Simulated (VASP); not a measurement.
# Gap, carriers and strain in CdCl2, part 3 of 11

Aim: the gap of CdCl2, the masses at its band edges and their response to strain. The start is a cell from a database of measured crystal structures.

VASP 6.6.1, plane waves and PAW; the level of theory is named at each step.

So far, least gap on mesh and path (eV): step 3 (bands on a dense mesh) 3.39.

The database entry behind the starting cell has ideal inner coordinates that were not refined, so it need not match the best structure at ambient conditions.

## (5) Bands with spin-orbit coupling

This step: PBEsol, spin-orbit coupling; plane waves and PAW (Cd, Cl) (VASP 6.6.1).

Spin-orbit coupling can split and shift the band edges, more so for heavy elements, so the bands are solved again with spinors.

The input, INCAR:

```
SYSTEM = CdCl2
PREC = Accurate
ENCUT = 400
EDIFF = 1E-06
NELM = 100
ISMEAR = 0
SIGMA = 0.02
LREAL = .FALSE.
ALGO = Normal
GGA = PS
LNONCOLLINEAR = .TRUE.
MAGMOM = 0 0 0 0 0 0 0 0 0
NBANDS = 38
GGA_COMPAT = .FALSE.
LASPH = .TRUE.
LSORBIT = .TRUE.
LORBIT = 11
LWAVE = .FALSE.
LCHARG = .FALSE.
KPAR = 4
ISIF = 2
```

The input, POSCAR:

```
CdCl2
1.0
    1.9250000420      1.1113992930      5.8200000000
   -1.9250000420      1.1113992930      5.8200000000
    0.0000000000     -2.2227985850      5.8200000000
Cd Cl
1 2
Direct
    0.0000000000      0.0000000000      0.0000000000
    0.2525217022      0.2525217022      0.2525217022
    0.7474782978      0.7474782978      0.7474782978
```

The input, KPOINTS:

```
Automatic mesh
0
Gamma
8 8 8
0 0 0
```

The input, KPOINTS_OPT:

```
Line mode
16
Line-mode
Reciprocal
  0.00000000   0.00000000   0.00000000 GAMMA
  0.50000000   0.00000000   0.00000000 L

  0.50000000   0.00000000   0.00000000 L
  0.50000000   0.19097768  -0.19097768 B1

  0.80902232   0.50000000   0.19097768 B
  0.50000000   0.50000000   0.50000000 Z

  0.50000000   0.50000000   0.50000000 Z
  0.00000000   0.00000000   0.00000000 GAMMA

  0.00000000   0.00000000   0.00000000 GAMMA
  0.34548884   0.00000000  -0.34548884 X

  0.65451116   0.34548884   0.00000000 Q
  0.50000000   0.50000000   0.00000000 F

  0.50000000   0.50000000   0.00000000 F
  0.65451116   0.65451116   0.19097768 P1

  0.65451116   0.65451116   0.19097768 P1
  0.50000000   0.50000000   0.50000000 Z

  0.50000000   0.00000000   0.00000000 L
  0.80902232   0.34548884   0.34548884 P
```

The projector-augmented-wave data sets are Cd and Cl (PBE family, release 64).

Run with:

```console
mpirun -np 4 vasp_ncl
```

What it wrote:

```text
[... set-up lines as in an earlier step ...]
 entering main loop
       N       E                     dE             d eps       ncg     rms          rms(c)
DAV:   1     0.168790898665E+03    0.16879E+03   -0.10914E+04  5004   0.101E+03
DAV:   2     0.286632059827E+01   -0.16592E+03   -0.15995E+03  5916   0.277E+02
DAV:   3    -0.885891136541E+01   -0.11725E+02   -0.11664E+02  5868   0.754E+01
DAV:   4    -0.900099448351E+01   -0.14208E+00   -0.14195E+00  6070   0.865E+00
DAV:   5    -0.900350744555E+01   -0.25130E-02   -0.25128E-02  5928   0.115E+00    0.844E+00
DAV:   6    -0.848197143601E+01    0.52154E+00   -0.67569E-01  6054   0.142E+01    0.690E+00
DAV:   7    -0.844998654058E+01    0.31985E-01   -0.34440E-01  5616   0.464E+00    0.318E+00
DAV:   8    -0.844744980678E+01    0.25367E-02   -0.80149E-02  5496   0.353E+00    0.763E-01
DAV:   9    -0.844569036911E+01    0.17594E-02   -0.40258E-03  5648   0.982E-01    0.273E-01
DAV:  10    -0.844562463793E+01    0.65731E-04   -0.23467E-03  5836   0.591E-01    0.109E-01
DAV:  11    -0.844564201470E+01   -0.17377E-04   -0.51457E-04  5412   0.289E-01    0.660E-02
DAV:  12    -0.844565487096E+01   -0.12856E-04   -0.31527E-05  5650   0.546E-02    0.101E-02
DAV:  13    -0.844565852063E+01   -0.36497E-05   -0.71247E-06  5508   0.265E-02    0.405E-03
DAV:  14    -0.844565884930E+01   -0.32867E-06   -0.29180E-07  4074   0.549E-03
   1 F= -.84456588E+01 E0= -.84456588E+01  d E =-.120192E-17  mag=    -0.0000    -0.0000     0.0000
 Start KPOINTS_OPT (optional k-point list driver)
k-point batch [1-65\144]
       N       E                     dE             ncg
DAV:   1     0.254148058158E+04   -0.23201E+05     5036
DAV:   2    -0.839837013768E+04   -0.10940E+05     5952
DAV:   3    -0.913810665167E+04   -0.73974E+03     5780
DAV:   4    -0.914705970134E+04   -0.89530E+01     6184
DAV:   5    -0.914721782802E+04   -0.15813E+00     5890
DAV:   6    -0.914722182656E+04   -0.39985E-02     6148
DAV:   7    -0.914722194267E+04   -0.11611E-03     5972
DAV:   8    -0.914722194592E+04   -0.32521E-05     4796
DAV:   9    -0.914722194627E+04   -0.35003E-06     3570
[...]
k-point batch [131-144\144]
       N       E                     dE             ncg
DAV:   1     0.331843215078E+05   -0.95875E+04     1080
DAV:   2     0.309491647712E+05   -0.22352E+04     1278
DAV:   3     0.307970042297E+05   -0.15216E+03     1222
DAV:   4     0.307951371435E+05   -0.18671E+01     1364
DAV:   5     0.307951041700E+05   -0.32973E-01     1284
DAV:   6     0.307951033614E+05   -0.80859E-03     1310
DAV:   7     0.307951033390E+05   -0.22399E-04     1286
DAV:   8     0.307951033385E+05   -0.56404E-06      964
```

The job ended after 3.4 min (4 MPI ranks of AMD EPYC 9R45, shared host; peak memory 2.7 GiB).

OUTCAR, selected parts (step 5):

```text
   k-points           NKPTS =     65   k-points in BZ     NKDIM =     65   number of bands    NBANDS=     38

   NELECT =      26.0000    total number of electrons

 E-fermi :  -0.2280

 k-point     1 :       0.0000    0.0000    0.0000
  band No.  band energies     occupation
    ...
     22      -0.5852      1.00000
     23      -0.5531      1.00000
     24      -0.5531      1.00000
     25      -0.5431      1.00000
     26      -0.5431      1.00000
     27       3.0414      0.00000
     28       3.0414      0.00000
     29       5.6066      0.00000
     30       5.6066      0.00000
     31       8.4155      0.00000
    ...

  Total       -0.1925004     -0.1925004      0.1058636      0.0000000      0.0000000      0.0000000
  in kB       -4.1282613     -4.1282613      2.2702936      0.0000000      0.0000000      0.0000000
  external PRESSURE =      -1.9954097 kB  Pullay stress =       0.0000000 kB

 POSITION                                       TOTAL-FORCE (eV/Angst)
 -----------------------------------------------------------------------------------
      0.00000      0.00000      0.00000         0.000000     -0.000000     -0.000000
      0.00000      0.00000      4.40903         0.000000      0.000000      0.002164
      0.00000      0.00000     13.05097         0.000000     -0.000000     -0.002164
 -----------------------------------------------------------------------------------
    total drift:                               -0.000000     -0.000000      0.000000

  FREE ENERGIE OF THE ION-ELECTRON SYSTEM (eV)
  ---------------------------------------------------
  free  energy   TOTEN  =        -8.4456588493 eV

  energy  without entropy=       -8.4456588493  energy(sigma->0) =       -8.44565885

 Spin-Orbit-Coupling matrix elements
 Ion:    1  E_soc:     -0.0513385
 Ion:    2  E_soc:     -0.0034159
 Ion:    3  E_soc:     -0.0034159

 magnetization (x)
# of ion       s       p       d       tot
------------------------------------------
    1       -0.000  -0.000   0.000  -0.000
    2        0.000   0.000   0.000   0.000
    3        0.000   0.000   0.000   0.000
--------------------------------------------------
tot         -0.000  -0.000   0.000  -0.000

 magnetization (y)
# of ion       s       p       d       tot
------------------------------------------
    1        0.000   0.000  -0.000  -0.000
    2        0.000   0.000   0.000   0.000
    3        0.000   0.000   0.000   0.000
--------------------------------------------------
tot          0.000   0.000  -0.000  -0.000

 magnetization (z)
# of ion       s       p       d       tot
------------------------------------------
    1        0.000   0.000   0.000   0.000
    2        0.000   0.000   0.000   0.000
    3        0.000   0.000   0.000   0.000
--------------------------------------------------
tot          0.000   0.000   0.000   0.000

[... 7 parts as in an earlier step ...]

[... 9 further parts left out ...]
```

LASPH is switched on together with spin-orbit coupling, so the change from the scalar run holds both.

Numbers from this step:

- SCF cycles: 14
- bands: 38
- free energy (TOTEN): -8.446 eV
- Fermi energy: -0.228 eV
- pressure: -0.1995 GPa
- least gap on mesh and path: 3.382 eV
- least direct gap on mesh and path: 3.584 eV
- least direct gap at k: 0, 0, 0

The spin moment in the PAW sphere vanishes on all atoms.

On-site spin-orbit energy by atom:

```
atom  on-site spin-orbit energy (eV)
 Cd1                         -0.0513
 Cl2                         -0.0034
 Cl3                         -0.0034
```

The electronic bands at the labelled points (eV, zero at the valence-band top; v1 is the highest filled band, c1 the lowest empty one):

```
          point     v4     v3     v2     v1    c1    c2    c3    c4
              Γ  -0.21  -0.21  -0.20  -0.20  3.38  3.38  5.95  5.95
0.53 of the way  -0.33  -0.33  -0.28  -0.28  4.83  4.83  7.10  7.10
              L  -0.65  -0.65  -0.33  -0.33  4.95  4.95  7.27  7.27
0.53 of the way  -0.50  -0.50  -0.45  -0.45  5.27  5.27  8.20  8.20
             B1  -0.46  -0.46  -0.34  -0.34  5.23  5.23  8.04  8.04
      jump to B  -0.46  -0.46  -0.34  -0.34  5.23  5.23  8.04  8.04
0.53 of the way  -0.68  -0.68  -0.22  -0.22  4.96  4.96  7.52  7.52
              Z  -0.14  -0.14  -0.10  -0.10  4.49  4.49  6.01  6.01
0.47 of the way  -0.18  -0.18  -0.14  -0.14  3.99  3.99  6.00  6.00
              Γ  -0.21  -0.21  -0.20  -0.20  3.38  3.38  5.95  5.95
0.47 of the way  -0.64  -0.64  -0.04  -0.04  4.93  4.93  7.44  7.44
              X  -0.46  -0.46  -0.36  -0.36  5.25  5.25  8.18  8.18
      jump to Q  -0.46  -0.46  -0.36  -0.36  5.25  5.25  8.18  8.18
0.53 of the way  -0.34  -0.34  -0.11  -0.11  4.74  4.74  7.05  7.05
              F  -0.10  -0.10   0.00   0.00  4.41  4.41  6.50  6.50
0.47 of the way  -0.12  -0.12  -0.05  -0.05  4.44  4.44  6.56  6.56
             P1  -0.23  -0.23  -0.14  -0.14  4.54  4.54  6.77  6.77
0.47 of the way  -0.71  -0.71  -0.13  -0.13  4.88  4.88  7.18  7.18
              Z  -0.14  -0.14  -0.10  -0.10  4.49  4.49  6.01  6.01
      jump to L  -0.65  -0.65  -0.33  -0.33  4.95  4.95  7.27  7.27
0.47 of the way  -0.53  -0.53  -0.27  -0.27  4.82  4.82  7.15  7.15
              P  -0.23  -0.23  -0.14  -0.14  4.54  4.54  6.77  6.77
```

Of the projections kept (Cd, Cl), the largest for each band there; the rest of the weight can lie on other orbitals:

```
point       v4       v3       v2       v1       c1       c2       c3       c4
    Γ  Cl 0.99  Cl 0.99  Cl 0.86  Cl 0.86  Cd 0.51  Cd 0.51  Cd 0.72  Cd 0.72
    L  Cl 0.87  Cl 0.87  Cl 0.87  Cl 0.87  Cd 0.61  Cd 0.61  Cd 0.57  Cd 0.57
   B1  Cl 0.90  Cl 0.90  Cl 0.89  Cl 0.89  Cd 0.57  Cd 0.57  Cd 0.58  Cd 0.58
    B  Cl 0.90  Cl 0.90  Cl 0.89  Cl 0.89  Cd 0.57  Cd 0.57  Cd 0.58  Cd 0.58
    Z  Cl 0.85  Cl 0.85  Cl 0.86  Cl 0.86  Cl 0.55  Cl 0.55  Cd 0.58  Cd 0.58
    Γ  Cl 0.99  Cl 0.99  Cl 0.86  Cl 0.86  Cd 0.51  Cd 0.51  Cd 0.72  Cd 0.72
```

## (6) Effective masses with spin-orbit coupling

The masses are taken again with the coupling, at the edges of the step before.

Changes to INCAR since step 5:

```diff
@@ -3,3 +3,3 @@
 ENCUT = 400
-EDIFF = 1E-06
+EDIFF = 1E-08
 NELM = 100
@@ -20,2 +20 @@
 KPAR = 4
-ISIF = 2
```

POSCAR is that of step 5.

KPOINTS is that of step 5.

The input, KPOINTS_OPT:

```
points round the band edges
26
Reciprocal
  0.5000000000   0.5000000000   0.0000000000 1
  0.0000000000   0.0000000000   0.0000000000 1
  0.4975490138   0.5024509862  -0.0000000000 1
  0.5024509862   0.4975490138   0.0000000000 1
  0.4985849225   0.4985849225   0.0028301551 1
  0.5014150775   0.5014150775  -0.0028301551 1
  0.4925897458   0.4925897458  -0.0074102542 1
  0.5074102542   0.5074102542   0.0074102542 1
  0.4908088018   0.5091911982  -0.0000000000 1
  0.5091911982   0.4908088018   0.0000000000 1
  0.4946934593   0.4946934593   0.0106130815 1
  0.5053065407   0.5053065407  -0.0106130815 1
  0.4722115469   0.4722115469  -0.0277884531 1
  0.5277884531   0.5277884531   0.0277884531 1
 -0.0024509862   0.0024509862  -0.0000000000 1
  0.0024509862  -0.0024509862   0.0000000000 1
 -0.0014150775  -0.0014150775   0.0028301551 1
  0.0014150775   0.0014150775  -0.0028301551 1
 -0.0074102542  -0.0074102542  -0.0074102542 1
  0.0074102542   0.0074102542   0.0074102542 1
 -0.0091911982   0.0091911982  -0.0000000000 1
  0.0091911982  -0.0091911982   0.0000000000 1
 -0.0053065407  -0.0053065407   0.0106130815 1
  0.0053065407   0.0053065407  -0.0106130815 1
 -0.0277884531  -0.0277884531  -0.0277884531 1
  0.0277884531   0.0277884531   0.0277884531 1
```

Run with:

```console
mpirun -np 4 vasp_ncl
```

What it wrote:

```text
[... set-up lines as in an earlier step ...]
 entering main loop
       N       E                     dE             d eps       ncg     rms          rms(c)
[... 13 cycles as in an earlier step ...]
DAV:  14    -0.844565885163E+01   -0.33100E-06   -0.31527E-07  5794   0.549E-03    0.177E-03
DAV:  15    -0.844565901353E+01   -0.16191E-06   -0.23954E-07  5168   0.306E-03    0.949E-04
DAV:  16    -0.844565903931E+01   -0.25775E-07   -0.17517E-08  5520   0.107E-03    0.507E-04
DAV:  17    -0.844565905477E+01   -0.15466E-07   -0.13279E-08  4330   0.816E-04    0.298E-04
DAV:  18    -0.844565905860E+01   -0.38262E-08   -0.24677E-09  3886   0.368E-04
   1 F= -.84456591E+01 E0= -.84456591E+01  d E =-.256084E-17  mag=     0.0000    -0.0000    -0.0000
 Start KPOINTS_OPT (optional k-point list driver)
k-point batch [1-26\26]
       N       E                     dE             ncg
DAV:   1     0.158269268239E+04   -0.85809E+04     1984
DAV:   2    -0.282826560482E+04   -0.44110E+04     2394
DAV:   3    -0.313433104439E+04   -0.30607E+03     2270
DAV:   4    -0.313795133090E+04   -0.36203E+01     2378
DAV:   5    -0.313801635814E+04   -0.65027E-01     2328
DAV:   6    -0.313801799036E+04   -0.16322E-02     2418
DAV:   7    -0.313801803816E+04   -0.47808E-04     2354
DAV:   8    -0.313801803968E+04   -0.15117E-05     2404
DAV:   9    -0.313801803973E+04   -0.50190E-07     2254
DAV:  10    -0.313801803973E+04   -0.41518E-09     1514
```

It took 2.4 min on 4 MPI ranks; peak memory 2.6 GiB; 9.4 min of CPU time.

OUTCAR, selected parts (step 6):

```text
   NELECT =      26.0000    total number of electrons

 E-fermi :  -0.2295

 k-point     1 :       0.0000    0.0000    0.0000
  band No.  band energies     occupation
    ...
     22      -0.5853      1.00000
     23      -0.5532      1.00000
     24      -0.5532      1.00000
     25      -0.5432      1.00000
     26      -0.5432      1.00000
     27       3.0413      0.00000
     28       3.0413      0.00000
     29       5.6067      0.00000
     30       5.6067      0.00000
     31       8.4154      0.00000
    ...

  Total       -0.1905256     -0.1905256      0.1082866      0.0000000      0.0000000      0.0000000
  in kB       -4.0859108     -4.0859108      2.3222566      0.0000000      0.0000000      0.0000000
  external PRESSURE =      -1.9498550 kB  Pullay stress =       0.0000000 kB

 POSITION                                       TOTAL-FORCE (eV/Angst)
 -----------------------------------------------------------------------------------
      0.00000      0.00000      0.00000         0.000000     -0.000000     -0.000000
      0.00000      0.00000      4.40903         0.000000      0.000000      0.002245
      0.00000      0.00000     13.05097         0.000000     -0.000000     -0.002245
 -----------------------------------------------------------------------------------
    total drift:                               -0.000000     -0.000000      0.000000

  FREE ENERGIE OF THE ION-ELECTRON SYSTEM (eV)
  ---------------------------------------------------
  free  energy   TOTEN  =        -8.4456590586 eV

  energy  without entropy=       -8.4456590586  energy(sigma->0) =       -8.44565906

 Spin-Orbit-Coupling matrix elements
 Ion:    1  E_soc:     -0.0513384
 Ion:    2  E_soc:     -0.0034159
 Ion:    3  E_soc:     -0.0034159

 magnetization (x)
# of ion       s       p       d       tot
------------------------------------------
    1        0.000   0.000  -0.000  -0.000
    2        0.000   0.000   0.000   0.000
    3        0.000   0.000   0.000   0.000
--------------------------------------------------
tot          0.000   0.000  -0.000  -0.000

 magnetization (y)
# of ion       s       p       d       tot
------------------------------------------
    1        0.000   0.000   0.000   0.000
    2        0.000   0.000   0.000   0.000
    3        0.000   0.000   0.000   0.000
--------------------------------------------------
tot          0.000   0.000   0.000   0.000

[... 10 parts as in an earlier step ...]

[... 8 further parts left out ...]
```

This step gave:

* SCF cycles: 18
* Fermi energy: -0.2295 eV
* pressure: -0.1950 GPa
* least direct gap at k: -0.002451, 0.002451, 0

The spin moment in the PAW sphere vanishes on all atoms.

On-site spin-orbit energy by atom:

```
atom  on-site spin-orbit energy (eV)
 Cd1                         -0.0513
 Cl2                         -0.0034
 Cl3                         -0.0034
```

Central differences; holes have negative curvature. Effective masses along the Cartesian axes:

```
edge  band from the gap  direction  step (Å⁻¹)  mass (electron masses)
 VBM                 -1          x       0.008                  -1.622
 VBM                 -2          x       0.008                  -1.622
 VBM                 -1          y       0.008                  -2.295
 VBM                 -2          y       0.008                  -2.295
 VBM                 -1          z       0.008                 -0.8165
 VBM                 -2          z       0.008                 -0.8165
 VBM                 -1          x        0.03                  -1.714
 VBM                 -2          x        0.03                  -1.714
 VBM                 -1          y        0.03                  -2.292
 VBM                 -2          y        0.03                  -2.292
 VBM                 -1          z        0.03                 -0.8176
 VBM                 -2          z        0.03                 -0.8176
 CBM                  1          x       0.008                  0.3412
 CBM                  2          x       0.008                  0.3412
 CBM                  1          y       0.008                  0.3408
 CBM                  2          y       0.008                  0.3408
 CBM                  1          z       0.008                  0.3947
 CBM                  2          z       0.008                  0.3947
 CBM                  1          x        0.03                  0.3427
 CBM                  2          x        0.03                  0.3427
 CBM                  1          y        0.03                  0.3427
 CBM                  2          y        0.03                  0.3427
 CBM                  1          z        0.03                  0.3953
 CBM                  2          z        0.03                  0.3953
```

(Continued in part 4 of 11.)

[Lines on the potential files, build, host, timing and source positions are cut from VASP's logs without a mark.]

[Logs are printed without paths, hosts, clocks, repeated set-up lines and the standing remarks that a program may print on its own settings, such as how far it seeks lower states.]

[Hosts, paths, dates, database ids (printed as entryN), source tags and the programs' standing remarks are cut or masked in the printed files.]

[In band tables of VASP the shares of atoms and orbitals are scaled to a sum of 1 inside the atoms' spheres.]
